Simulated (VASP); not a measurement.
# K2LiAlF6 (Fm-3m) in VASP: single point with r2SCAN

Aim: the single point of K2LiAlF6 with r2SCAN.

Everything below comes from runs of VASP 6.6.1. Logs are shortened: lines on timing, memory, paths and dates and some standing lists are left out, and cuts for length are marked.

**1. The cell of the first run**

It takes space group Fm-3m (No. 225, cubic). The conventional cell has a = 7.893 Å, b = 7.893 Å, c = 7.893 Å, α = 90.00°, β = 90.00°, γ = 90.00°. K (site symmetry -43m) has 12 F at 2.79 Å and 4 Li at 3.42 Å and 4 Al at 3.42 Å within 3.7 Å. Within 2.8 Å of Li (site symmetry m-3m) lie 6 F at 2.12 Å. Al (site symmetry m-3m) has 6 F at 1.82 Å within 2.4 Å. F (site symmetry 4mm) has 1 Al at 1.82 Å and 1 Li at 2.12 Å within 2.4 Å.

**2. Single point, r2SCAN**

Input file POSCAR:

```
K2LiAlF6
1.0
    0.0000000000      3.9462620000      3.9462620000
    3.9462620000      0.0000000000      3.9462620000
    3.9462620000      3.9462620000      0.0000000000
K Li Al F
2 1 1 6
Direct
    0.2500000000      0.2500000000      0.2500000000
    0.7500000000      0.7500000000      0.7500000000
    0.5000000000      0.5000000000      0.5000000000
    0.0000000000      0.0000000000      0.0000000000
    0.7689000000      0.2311000000      0.2311000000
    0.2311000000      0.7689000000      0.2311000000
    0.2311000000      0.7689000000      0.7689000000
    0.7689000000      0.2311000000      0.7689000000
    0.2311000000      0.2311000000      0.7689000000
    0.7689000000      0.7689000000      0.2311000000
```

Input file INCAR.step1:

```
SYSTEM = K2LiAlF6
PREC = Accurate
ENCUT = 520
ISMEAR = 0
SIGMA = 0.0159
LREAL = .FALSE.
LASPH = .TRUE.
NELM = 80
NBANDS = 44
GGA = PE
ALGO = Normal
EDIFF = 1E-4
LWAVE = .TRUE.
LCHARG = .FALSE.
```

Input file INCAR.step2:

```
SYSTEM = K2LiAlF6
PREC = Accurate
ENCUT = 520
EDIFF = 1E-6
ISMEAR = 0
SIGMA = 0.0159
LREAL = .FALSE.
LASPH = .TRUE.
NELM = 80
ALGO = Normal
ISIF = 2
LWAVE = .FALSE.
LCHARG = .FALSE.
METAGGA = R2SCAN
LMIXTAU = .TRUE.
NBANDS = 44
ISTART = 1
```

Input file KPOINTS:

```
regular mesh
0
G
  6 6 6
  0 0 0
```

Potentials or basis: VASP PAW PBE potentials, release 64 (K_sv, Li_sv, Al, F).

Run with:

```sh
$ cat potpaw_PBE.64/K_sv/POTCAR potpaw_PBE.64/Li_sv/POTCAR potpaw_PBE.64/Al/POTCAR potpaw_PBE.64/F/POTCAR > POTCAR
$ cp INCAR.step1 INCAR
$ mpirun -np 1 vasp_std > vasp.out
$ cp INCAR.step2 INCAR
$ mpirun -np 1 vasp_std > vasp.out
```

OUTCAR:

```text
SYSTEM = K2LiAlF6
   PREC = Accurate
   ENCUT = 520
   EDIFF = 1E-6
   ISMEAR = 0
   LREAL = .FALSE.
   LASPH = .TRUE.
   NELM = 80
   ISIF = 2
   METAGGA = R2SCAN
   ISTART = 1

 ion  position               nearest neighbor table
   1  0.250  0.250  0.250-   5 2.79   8 2.79  10 2.79   6 2.79   7 2.79  10 2.79   7 2.79   8 2.79
                             9 2.79   5 2.79   6 2.79   9 2.79   4 3.42   4 3.42   4 3.42   4 3.42
   2  0.750  0.750  0.750-   7 2.79   8 2.79  10 2.79   5 2.79   6 2.79  10 2.79   5 2.79   8 2.79
                             9 2.79   6 2.79   7 2.79   9 2.79   4 3.42   4 3.42   4 3.42   4 3.42
   3  0.500  0.500  0.500-   5 2.12   6 2.12   7 2.12   8 2.12   9 2.12  10 2.12
   4  0.000  0.000  0.000-   5 1.82   6 1.82   7 1.82   8 1.82   9 1.82  10 1.82   2 3.42   2 3.42
                             1 3.42   2 3.42   2 3.42   1 3.42   1 3.42   1 3.42
   5  0.769  0.231  0.231-   4 1.82   3 2.12   1 2.79   2 2.79   2 2.79   1 2.79
   6  0.231  0.769  0.231-   4 1.82   3 2.12   1 2.79   2 2.79   2 2.79   1 2.79
   7  0.231  0.769  0.769-   4 1.82   3 2.12   2 2.79   2 2.79   1 2.79   1 2.79
   8  0.769  0.231  0.769-   4 1.82   3 2.12   2 2.79   2 2.79   1 2.79   1 2.79
   9  0.231  0.231  0.769-   4 1.82   3 2.12   1 2.79   2 2.79   2 2.79   1 2.79
  10  0.769  0.769  0.231-   4 1.82   3 2.12   2 2.79   2 2.79   1 2.79   1 2.79

  LATTYP: Found a face centered cubic cell.
 ALAT       =     7.8925240000

  Lattice vectors:

 A1 = (   0.0000000000,   3.9462620000,   3.9462620000)
 A2 = (   3.9462620000,   0.0000000000,   3.9462620000)
 A3 = (   3.9462620000,   3.9462620000,   0.0000000000)

Analysis of symmetry for initial positions (statically):
=====================================================================
 Subroutine PRICEL returns:
 Original cell was already a primitive cell.

 Routine SETGRP: Setting up the symmetry group for a
 face centered cubic supercell.

 Subroutine GETGRP returns: Found 48 space group operations
 (whereof 48 operations were pure point group operations)
 out of a pool of 48 trial point group operations.

The static configuration has the point symmetry O_h .

Analysis of symmetry for dynamics (positions and initial velocities):
=====================================================================
 Subroutine PRICEL returns:
 Original cell was already a primitive cell.

 Routine SETGRP: Setting up the symmetry group for a
 face centered cubic supercell.

 Subroutine GETGRP returns: Found 48 space group operations
 (whereof 48 operations were pure point group operations)
 out of a pool of 48 trial point group operations.

The dynamic configuration has the point symmetry O_h .

 Subroutine INISYM returns: Found 48 space group operations
 (whereof 48 operations are pure point group operations),
 and found     1 'primitive' translations

----------------------------------------------------------------------------------------

                                     Primitive cell

  volume of cell :     122.9101

  direct lattice vectors                    reciprocal lattice vectors
     0.000000000  3.946262000  3.946262000    -0.126702180  0.126702180  0.126702180
     3.946262000  0.000000000  3.946262000     0.126702180 -0.126702180  0.126702180
     3.946262000  3.946262000  0.000000000     0.126702180  0.126702180 -0.126702180

  length of vectors
     5.580857241  5.580857241  5.580857241     0.219454614  0.219454614  0.219454614

  position of ions in fractional coordinates (direct lattice)
     0.250000000  0.250000000  0.250000000
     0.750000000  0.750000000  0.750000000
     0.500000000  0.500000000  0.500000000
     0.000000000  0.000000000  0.000000000
     0.768900000  0.231100000  0.231100000
     0.231100000  0.768900000  0.231100000
     0.231100000  0.768900000  0.768900000
     0.768900000  0.231100000  0.768900000
     0.231100000  0.231100000  0.768900000
     0.768900000  0.768900000  0.231100000

  ion indices of the primitive-cell ions
   primitive index   ion index
                 1           1
                 2           2
                 3           3
                 4           4
                 5           5
                 6           6
                 7           7
                 8           8
                 9           9
                10          10

----------------------------------------------------------------------------------------

 KPOINTS: regular mesh

Automatic generation of k-mesh.
 Grid dimensions read from file:
 generate k-points for:    6    6    6

 Generating k-lattice:

  Cartesian coordinates                     Fractional coordinates (reciprocal lattice)
    -0.021117030  0.021117030  0.021117030     0.166666667  0.000000000  0.000000000
     0.021117030 -0.021117030  0.021117030     0.000000000  0.166666667  0.000000000
     0.021117030  0.021117030 -0.021117030     0.000000000  0.000000000  0.166666667

  Length of vectors
     0.036575769  0.036575769  0.036575769

  Shift w.r.t. Gamma in fractional coordinates (k-lattice)
     0.000000000  0.000000000  0.000000000

 Subroutine IBZKPT returns following result:
 ===========================================

 Found     16 irreducible k-points:

 Following reciprocal coordinates:
            Coordinates               Weight
  0.000000  0.000000  0.000000      1.000000
  0.166667  0.000000  0.000000      8.000000
  0.333333  0.000000  0.000000      8.000000
  0.500000  0.000000  0.000000      4.000000
  0.166667  0.166667  0.000000      6.000000
  0.333333  0.166667  0.000000     24.000000
[... 8 lines left out ...]
 -0.333333  0.333333  0.166667     24.000000
 -0.333333  0.500000  0.166667     12.000000
   k-points           NKPTS =     16   k-points in BZ     NKDIM =     16   number of bands    NBANDS=     44
   number of dos      NEDOS =    301   number of ions     NIONS =     10
   total plane-waves  NPLWV =  74088
   dimension x,y,z NGX =    42 NGY =   42 NGZ =   42
   dimension x,y,z NGXF=    84 NGYF=   84 NGZF=   84
   ions per type =               2   1   1   6
   NGX,Y,Z   is equivalent  to a cutoff of  12.51, 12.51, 12.51 a.u.
   NGXF,Y,Z  is equivalent  to a cutoff of  25.02, 25.02, 25.02 a.u.
 SYSTEM =  K2LiAlF6
   PREC   = accura    normal or accurate (medium, high low for compatibility)
   ISTART =      1    job   : 0-new  1-cont  2-samecut
   ICHARG =      0    charge: 1-file 2-atom 10-const
   ISPIN  =      1    spin polarized calculation?
   LNONCOLLINEAR =      F non collinear calculations
   LSORBIT =      F    spin-orbit coupling
   LASPH  =      T    aspherical Exc in radial PAW
   ENCUT  =  520.0 eV  38.22 Ry    6.18 a.u.  10.38 10.38 10.38*2*pi/ulx,y,z
   NELM   =     80;   NELMIN=  2; NELMDL=  0     # of ELM steps
   EDIFF  = 0.1E-05   stopping-criterion for ELM
   LREAL  =      F    real-space projection
   EDIFFG = 0.1E-04   stopping-criterion for IOM
   NSW    =      0    number of steps for IOM
   IBRION =     -1    ionic relax: 0-MD 1-quasi-New 2-CG
   NFREE  =      0    steps in history (QN), initial steepest desc. (CG)
   ISIF   =      2    stress and relaxation
   ISYM   =      2    0-nonsym 1-usesym 2-fastsym
   POTIM  = 0.5000    time-step for ionic-motion
   TEBEG  =    0.0;   TEEND  =   0.0 temperature during run
   PSTRESS=    0.0 pullay stress
   NELECT =      66.0000    total number of electrons
   NUPDOWN=      -1.0000    fix difference up-down
   EMIN   =  10.00;   EMAX   =-10.00  energy-range for DOS
   EFERMI =   0.00;   METHOD = LEGACY
   ISMEAR =     0;   SIGMA  =   0.02  broadening in eV -4-tet -1-fermi 0-gaus
   EFERMI_NEDOS =   21; number of points for ismear=-14 and -15
   IALGO  =     38    algorithm
   IMIX   =      4    mixing-type and parameters
     AMIX     =   0.40;   BMIX     =  1.00
     AMIX_MAG =   1.60;   BMIX_MAG =  1.00
  volume/ion in A,a.u.               =      12.29        82.94
  Fermi-wavevector in a.u.,A,eV,Ry     =   1.330639  2.514543 24.090475  1.770600
  Thomas-Fermi vector in A             =   2.459711
   LORBIT       =      0    0 simple, 1 ext, 2 COOP (PROOUT), +10 PAW based schemes
   METAGGA = R2SCAN    functional components
   LHFCALC =     F    Hartree Fock is set to
   AEXX    =    0.0000 exact exchange contribution
   IVDW    =     0    specifies the selected vdW correction
   LEPSILON=     F    determine dielectric tensor
   LRPA    =     F    only Hartree local field effects (RPA)
 non-spin polarized calculation
 Gauss-broadening in eV      SIGMA  =   0.02
  energy-cutoff  :      520.00
  volume of cell :      122.91
 maximum number of plane-waves:      3325
 NGX is ok and might be reduce to    42
   NGX = 21   NGY = 21   NGZ = 21

 number of electron      65.9999970 magnetization

 Free energy of the ion-electron system (eV)
  ---------------------------------------------------
  ext. energy  EPLUGINS =         0.00000000
  ---------------------------------------------------
  free energy    TOTEN  =       -74.73234595 eV

  energy without entropy =      -74.73234595  energy(sigma->0) =      -74.73234595

 E-fermi :  -1.8478     XC(G=0): -10.1451

 val. band max:       -1.9827978587   @ k =   0.0000   0.0000   0.0000
 cond. band min:       6.7084807063   @ k =   0.0000   0.0000   0.0000
 fundamental gap:      8.6912785649
 Fermi energy:        -1.8478124892

 k-point     1 :       0.0000    0.0000    0.0000
  band No.  band energies     occupation
      1     -44.7160      2.00000
      2     -28.4400      2.00000
      3     -28.3649      2.00000
      4     -23.7180      2.00000
      5     -23.0720      2.00000
      6     -23.0720      2.00000
[... 36 lines left out ...]
     43      12.9133      0.00000
     44      13.2727      0.00000
[... 664 lines left out ...]
      4     -23.6686      2.00000
      5     -23.1098      2.00000
      6     -23.0848      2.00000
[... 36 lines left out ...]
     43      12.0499      0.00000
     44      12.2590      0.00000

------------------------ aborting loop because EDIFF is reached ----------------------------------------

  FORCE on cell =-STRESS in cart. coord.  units (eV):
  Direction    XX          YY          ZZ          XY          YZ          ZX
  --------------------------------------------------------------------------------------
  -------------------------------------------------------------------------------------
  Total       -1.3364383     -1.3364383     -1.3364383     -0.0000000     -0.0000000      0.0000000
  in kB      -17.4209461    -17.4209461    -17.4209461     -0.0000000     -0.0000000      0.0000000
  external PRESSURE =     -17.4209461 kB  Pullay stress =       0.0000000 kB

 VOLUME and BASIS-vectors are now :
 -----------------------------------------------------------------------------
  energy-cutoff  :      520.00
  volume of cell :      122.91
      direct lattice vectors                 reciprocal lattice vectors
     0.000000000  3.946262000  3.946262000    -0.126702180  0.126702180  0.126702180
     3.946262000  0.000000000  3.946262000     0.126702180 -0.126702180  0.126702180
     3.946262000  3.946262000  0.000000000     0.126702180  0.126702180 -0.126702180

 POSITION                                       TOTAL-FORCE (eV/Angst)
 -----------------------------------------------------------------------------------
      1.97313      1.97313      1.97313         0.000000     -0.000000      0.000000
      5.91939      5.91939      5.91939         0.000000      0.000000      0.000000
      3.94626      3.94626      3.94626         0.000000      0.000000      0.000000
      0.00000      0.00000      0.00000         0.000000      0.000000      0.000000
      1.82396      3.94626      3.94626         0.062968      0.000000      0.000000
      3.94626      1.82396      3.94626         0.000000      0.062968      0.000000
      6.06856      3.94626      3.94626        -0.062968      0.000000      0.000000
      3.94626      6.06856      3.94626         0.000000     -0.062968      0.000000
      3.94626      3.94626      1.82396         0.000000      0.000000      0.062968
      3.94626      3.94626      6.06856         0.000000      0.000000     -0.062968
 -----------------------------------------------------------------------------------
    total drift:                               -0.000000     -0.000000      0.000000

  FREE ENERGIE OF THE ION-ELECTRON SYSTEM (eV)
  ---------------------------------------------------
  free  energy   TOTEN  =       -74.7323459520 eV

  energy  without entropy=      -74.7323459520  energy(sigma->0) =      -74.73234595
```

Wall time 7.7 min (1 thread of AMD EPYC 7R43 (Zen 3), shared host); peak memory 0.29 GiB.

Results:

| Item | Value |
| --- | --- |
| Free energy | -74.7323 eV |
| Largest force | 0.063 eV/Å |
| Band gap on the k mesh | 8.69 eV, direct |

Forces on the atoms (eV/Å):
```
K    0.000  0.000  0.000
K    0.000  0.000  0.000
Li   0.000  0.000  0.000
Al   0.000  0.000  0.000
F    0.063  0.000  0.000
F    0.000  0.063  0.000
F   -0.063  0.000  0.000
F    0.000 -0.063  0.000
F    0.000  0.000  0.063
F    0.000  0.000 -0.063
```

Caveat: the cutoff is under 1.25 times the usual one of these potentials, so pressure, stress and relaxed cells hold a basis-set (Pulay) error; the PAW data sets were made with another functional, which shifts forces and pressure a little.
